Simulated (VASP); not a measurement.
# RuW (P-6m2) in VASP: single point with r2SCAN

Aim: the single point of RuW with r2SCAN.

All numbers are computed with VASP 6.6.1; they aren't measurements. Logs are shortened: lines on timing, memory, paths and dates and some standing lists are left out, and cuts for length are marked.

**1. Starting point**

The structure is hexagonal, space group P-6m2 (No. 187). Conventional cell: a = 2.767 Å, b = 2.767 Å, c = 4.462 Å, α = 90.00°, β = 90.00°, γ = 120.00°. Ru (site symmetry -6m2) has 6 W at 2.74 Å and 6 Ru at 2.77 Å as nearest neighbours. W (site symmetry -6m2) has 6 Ru at 2.74 Å and 6 W at 2.77 Å as nearest neighbours.

The cell comes from a database or a generator and needn't be the stable form of this composition.

**2. Single point, r2SCAN**

Input file POSCAR:

```
RuW
1.0
    2.7668085886      0.0000000000      0.0000000000
   -1.3834042943      2.3961265251      0.0000000000
    0.0000000000      0.0000000000      4.4622399400
Ru W
1 1
Direct
    0.0000000000      0.0000000000      0.5000000000
    0.6666666700      0.3333333300      0.0000000000
```

Input file INCAR.step1:

```
SYSTEM = RuW
PREC = Accurate
ENCUT = 520
ISMEAR = 0
SIGMA = 0.1
LREAL = .FALSE.
LASPH = .TRUE.
NELM = 80
NBANDS = 21
GGA = PE
ALGO = Normal
EDIFF = 1E-4
LWAVE = .TRUE.
LCHARG = .FALSE.
```

Input file INCAR.step2:

```
SYSTEM = RuW
PREC = Accurate
ENCUT = 520
EDIFF = 1E-7
ISMEAR = 0
SIGMA = 0.1
LREAL = .FALSE.
LASPH = .TRUE.
NELM = 80
ALGO = Normal
ISIF = 2
LWAVE = .FALSE.
LCHARG = .FALSE.
METAGGA = R2SCAN
LMIXTAU = .TRUE.
NBANDS = 21
ISTART = 1
```

Input file KPOINTS:

```
regular mesh
0
G
  9 9 4
  0 0 0
```

Potentials or basis: VASP PAW PBE potentials, release 64 (Ru_pv, W_sv).

Run with:

```
> cat potpaw_PBE.64/Ru_pv/POTCAR potpaw_PBE.64/W_sv/POTCAR > POTCAR
> cp INCAR.step1 INCAR
> mpirun -np 1 vasp_std > vasp.out
> cp INCAR.step2 INCAR
> mpirun -np 1 vasp_std > vasp.out
```

OUTCAR:

```text
SYSTEM = RuW
   PREC = Accurate
   ENCUT = 520
   EDIFF = 1E-7
   ISMEAR = 0
   LREAL = .FALSE.
   LASPH = .TRUE.
   NELM = 80
   ISIF = 2
   METAGGA = R2SCAN
   ISTART = 1

 ion  position               nearest neighbor table
   1  0.000  0.000  0.500-   2 2.74   2 2.74   2 2.74   2 2.74   2 2.74   2 2.74
   2  0.667  0.333  0.000-   1 2.74   1 2.74   1 2.74   1 2.74   1 2.74   1 2.74

  LATTYP: Found a hexagonal cell.
 ALAT       =     2.7668085886
 C/A-ratio  =     1.6127750790

  Lattice vectors:

 A1 = (   2.7668085886,   0.0000000000,   0.0000000000)
 A2 = (  -1.3834042943,   2.3961265251,   0.0000000000)
 A3 = (   0.0000000000,   0.0000000000,   4.4622399400)

Analysis of symmetry for initial positions (statically):
=====================================================================
 Subroutine PRICEL returns:
 Original cell was already a primitive cell.

 Routine SETGRP: Setting up the symmetry group for a
 hexagonal supercell.

 Subroutine GETGRP returns: Found 12 space group operations
 (whereof 12 operations were pure point group operations)
 out of a pool of 24 trial point group operations.

The static configuration has the point symmetry D_3h.

Analysis of symmetry for dynamics (positions and initial velocities):
=====================================================================
 Subroutine PRICEL returns:
 Original cell was already a primitive cell.

 Routine SETGRP: Setting up the symmetry group for a
 hexagonal supercell.

 Subroutine GETGRP returns: Found 12 space group operations
 (whereof 12 operations were pure point group operations)
 out of a pool of 24 trial point group operations.

The dynamic configuration has the point symmetry D_3h.

 Subroutine INISYM returns: Found 12 space group operations
 (whereof 12 operations are pure point group operations),
 and found     1 'primitive' translations

----------------------------------------------------------------------------------------

                                     Primitive cell

  volume of cell :      29.5830

  direct lattice vectors                    reciprocal lattice vectors
     2.766808589  0.000000000  0.000000000     0.361427243  0.208670116  0.000000000
    -1.383404294  2.396126525  0.000000000     0.000000000  0.417340232  0.000000000
     0.000000000  0.000000000  4.462239940     0.000000000  0.000000000  0.224102696

  length of vectors
     2.766808589  2.766808589  4.462239940     0.417340232  0.417340232  0.224102696

  position of ions in fractional coordinates (direct lattice)
     0.000000000  0.000000000  0.500000000
     0.666666670  0.333333330  0.000000000

  ion indices of the primitive-cell ions
   primitive index   ion index
                 1           1
                 2           2

----------------------------------------------------------------------------------------

 KPOINTS: regular mesh

Automatic generation of k-mesh.
 Grid dimensions read from file:
 generate k-points for:    9    9    4

 Generating k-lattice:

  Cartesian coordinates                     Fractional coordinates (reciprocal lattice)
     0.040158583  0.023185568  0.000000000     0.111111111 -0.000000000  0.000000000
     0.000000000  0.046371137  0.000000000     0.000000000  0.111111111  0.000000000
     0.000000000  0.000000000  0.056025674     0.000000000  0.000000000  0.250000000

  Length of vectors
     0.046371137  0.046371137  0.056025674

  Shift w.r.t. Gamma in fractional coordinates (k-lattice)
     0.000000000  0.000000000  0.000000000

 Subroutine IBZKPT returns following result:
 ===========================================

 Found     36 irreducible k-points:

 Following reciprocal coordinates:
            Coordinates               Weight
  0.000000  0.000000  0.000000      1.000000
  0.111111 -0.000000  0.000000      6.000000
  0.222222 -0.000000  0.000000      6.000000
  0.333333  0.000000  0.000000      6.000000
  0.444444 -0.000000  0.000000      6.000000
  0.111111  0.111111  0.000000      6.000000
[... 16 lines left out ...]
  0.333333  0.222222  0.250000     24.000000
  0.333333  0.333333  0.250000      4.000000
 [... further k-points ...]
   k-points           NKPTS =     36   k-points in BZ     NKDIM =     36   number of bands    NBANDS=     21
   number of dos      NEDOS =    301   number of ions     NIONS =      2
   total plane-waves  NPLWV =  20736
   dimension x,y,z NGX =    24 NGY =   24 NGZ =   36
   dimension x,y,z NGXF=    48 NGYF=   48 NGZF=   72
   ions per type =               1   1
   NGX,Y,Z   is equivalent  to a cutoff of  14.42, 14.42, 13.41 a.u.
   NGXF,Y,Z  is equivalent  to a cutoff of  28.84, 28.84, 26.82 a.u.
 SYSTEM =  RuW
   PREC   = accura    normal or accurate (medium, high low for compatibility)
   ISTART =      1    job   : 0-new  1-cont  2-samecut
   ICHARG =      0    charge: 1-file 2-atom 10-const
   ISPIN  =      1    spin polarized calculation?
   LNONCOLLINEAR =      F non collinear calculations
   LSORBIT =      F    spin-orbit coupling
   LASPH  =      T    aspherical Exc in radial PAW
   ENCUT  =  520.0 eV  38.22 Ry    6.18 a.u.   5.14  5.14  8.30*2*pi/ulx,y,z
   NELM   =     80;   NELMIN=  2; NELMDL=  0     # of ELM steps
   EDIFF  = 0.1E-06   stopping-criterion for ELM
   LREAL  =      F    real-space projection
   EDIFFG = 0.1E-05   stopping-criterion for IOM
   NSW    =      0    number of steps for IOM
   IBRION =     -1    ionic relax: 0-MD 1-quasi-New 2-CG
   NFREE  =      0    steps in history (QN), initial steepest desc. (CG)
   ISIF   =      2    stress and relaxation
   ISYM   =      2    0-nonsym 1-usesym 2-fastsym
   POTIM  = 0.5000    time-step for ionic-motion
   TEBEG  =    0.0;   TEEND  =   0.0 temperature during run
   PSTRESS=    0.0 pullay stress
   NELECT =      28.0000    total number of electrons
   NUPDOWN=      -1.0000    fix difference up-down
   EMIN   =  10.00;   EMAX   =-10.00  energy-range for DOS
   EFERMI =   0.00;   METHOD = LEGACY
   ISMEAR =     0;   SIGMA  =   0.10  broadening in eV -4-tet -1-fermi 0-gaus
   EFERMI_NEDOS =   21; number of points for ismear=-14 and -15
   IALGO  =     38    algorithm
   IMIX   =      4    mixing-type and parameters
     AMIX     =   0.40;   BMIX     =  1.00
     AMIX_MAG =   1.60;   BMIX_MAG =  1.00
  volume/ion in A,a.u.               =      14.79        99.82
  Fermi-wavevector in a.u.,A,eV,Ry     =   1.607362  3.037473 35.152165  2.583611
  Thomas-Fermi vector in A             =   2.703402
   LORBIT       =      0    0 simple, 1 ext, 2 COOP (PROOUT), +10 PAW based schemes
   METAGGA = R2SCAN    functional components
   LHFCALC =     F    Hartree Fock is set to
   AEXX    =    0.0000 exact exchange contribution
   IVDW    =     0    specifies the selected vdW correction
   LEPSILON=     F    determine dielectric tensor
   LRPA    =     F    only Hartree local field effects (RPA)
 non-spin polarized calculation
 Gauss-broadening in eV      SIGMA  =   0.10
  energy-cutoff  :      520.00
  volume of cell :       29.58
 maximum number of plane-waves:       808
 NGX is ok and might be reduce to    24
   NGX = 11   NGY = 11   NGZ = 17

 number of electron      28.0000001 magnetization

 Free energy of the ion-electron system (eV)
  ---------------------------------------------------
  ext. energy  EPLUGINS =         0.00000000
  ---------------------------------------------------
  free energy    TOTEN  =       -76.50866527 eV

  energy without entropy =      -76.49696504  energy(sigma->0) =      -76.50281516

 E-fermi :  11.4327     XC(G=0): -15.1240

 val. band max:       11.4205056882   @ k =   0.2222   0.1111   0.5000
 cond. band min:      11.4724606609   @ k =   0.3333   0.3333   0.5000
 fundamental gap:      0.0519549727
 Fermi energy:        11.4327052938

 k-point     1 :       0.0000    0.0000    0.0000
  band No.  band energies     occupation
      1     -64.1332      2.00000
      2     -32.5116      2.00000
      3     -32.1876      2.00000
      4     -32.1876      2.00000
      5     -27.7310      2.00000
      6     -27.0475      2.00000
[... 13 lines left out ...]
     20      20.4106      0.00000
     21      22.4796      0.00000

 k-point     2 :       0.1111   -0.0000    0.0000
  band No.  band energies     occupation
      1     -64.1195      2.00000
      2     -32.4934      2.00000
      3     -32.2653      2.00000
      4     -32.2061      2.00000
      5     -27.7199      2.00000
      6     -27.2023      2.00000
[... 13 lines left out ...]
     20      20.4105      0.00000
     21      22.4013      0.00000

 k-point     3 :       0.2222   -0.0000    0.0000
  band No.  band energies     occupation
      1     -64.0847      2.00000
      2     -32.4593      2.00000
      3     -32.4470      2.00000
      4     -32.2526      2.00000
      5     -27.6915      2.00000
      6     -27.5818      2.00000
[... 13 lines left out ...]
     20      20.4106      0.00000
     21      22.0534      0.00000

 k-point     4 :       0.3333    0.0000    0.0000
  band No.  band energies     occupation
      1     -64.0449      2.00000
      2     -32.6754      2.00000
      3     -32.3940      2.00000
      4     -32.3050      2.00000
      5     -27.9939      2.00000
      6     -27.6587      2.00000
[... 13 lines left out ...]
     20      21.5843      0.00000
     21      21.9280      0.00000

 k-point     5 :       0.4444   -0.0000    0.0000
  band No.  band energies     occupation
      1     -64.0189      2.00000
      2     -32.8139      2.00000
      3     -32.3592      2.00000
      4     -32.3390      2.00000
      5     -28.2527      2.00000
      6     -27.6370      2.00000
[... 13 lines left out ...]
     20      20.4154      0.00000
     21      22.6205      0.00000
[... 382 lines left out ...]
     20      20.4114      0.00000
     21      22.9284      0.00000

 k-point    22 :       0.2222    0.2222    0.2500
  band No.  band energies     occupation
      1     -64.0274      2.00000
      2     -32.6927      2.00000
      3     -32.4150      2.00000
      4     -32.3730      2.00000
      5     -28.0001      2.00000
      6     -27.6405      2.00000
[... 13 lines left out ...]
     20      20.4110      0.00000
     21      23.4311      0.00000

 k-point    23 :       0.3333    0.2222    0.2500
  band No.  band energies     occupation
      1     -64.0074      2.00000
      2     -32.7418      2.00000
      3     -32.5006      2.00000
      4     -32.3540      2.00000
      5     -28.0898      2.00000
      6     -27.6424      2.00000
[... 13 lines left out ...]
     20      20.4129      0.00000
     21      22.4025      0.00000

 k-point    24 :       0.3333    0.3333    0.2500
  band No.  band energies     occupation
      1     -64.0004      2.00000
      2     -32.6525      2.00000
      3     -32.6383      2.00000
      4     -32.3471      2.00000
      5     -27.9153      2.00000
      6     -27.9093      2.00000
[... 13 lines left out ...]
     20      20.7411      0.00000
     21      21.2966      0.00000

 [... further k-points ...]

------------------------ aborting loop because EDIFF is reached ----------------------------------------

  FORCE on cell =-STRESS in cart. coord.  units (eV):
  Direction    XX          YY          ZZ          XY          YZ          ZX
  --------------------------------------------------------------------------------------
  -------------------------------------------------------------------------------------
  Total       -0.0151794     -0.0151794      0.0730726     -0.0000000      0.0000000      0.0000000
  in kB       -0.8220967     -0.8220967      3.9575214     -0.0000000      0.0000000      0.0000000
  external PRESSURE =       0.7711093 kB  Pullay stress =       0.0000000 kB

 VOLUME and BASIS-vectors are now :
 -----------------------------------------------------------------------------
  energy-cutoff  :      520.00
  volume of cell :       29.58
      direct lattice vectors                 reciprocal lattice vectors
     2.766808589  0.000000000  0.000000000     0.361427243  0.208670116  0.000000000
    -1.383404294  2.396126525  0.000000000     0.000000000  0.417340232  0.000000000
     0.000000000  0.000000000  4.462239940     0.000000000  0.000000000  0.224102696

 POSITION                                       TOTAL-FORCE (eV/Angst)
 -----------------------------------------------------------------------------------
      0.00000      0.00000      2.23112         0.000000      0.000000      0.000000
      1.38340      0.79871      0.00000        -0.000000      0.000000      0.000000
 -----------------------------------------------------------------------------------
    total drift:                               -0.000013      0.000008      0.000000

  FREE ENERGIE OF THE ION-ELECTRON SYSTEM (eV)
  ---------------------------------------------------
  free  energy   TOTEN  =       -76.5086652708 eV

  energy  without entropy=      -76.4969650413  energy(sigma->0) =      -76.50281516
```

Run time: 66 s. Hardware: 1 thread of AMD EPYC 9R45 (Zen 5), shared host; peak memory 0.14 GiB.

What came out:

- Free energy: -76.5087 eV
- Pressure: 0.1 GPa
- Band gap on the k mesh: none (metal or under the smearing width)

Caveat: the PAW data sets were made with another functional, which shifts forces and pressure a little.
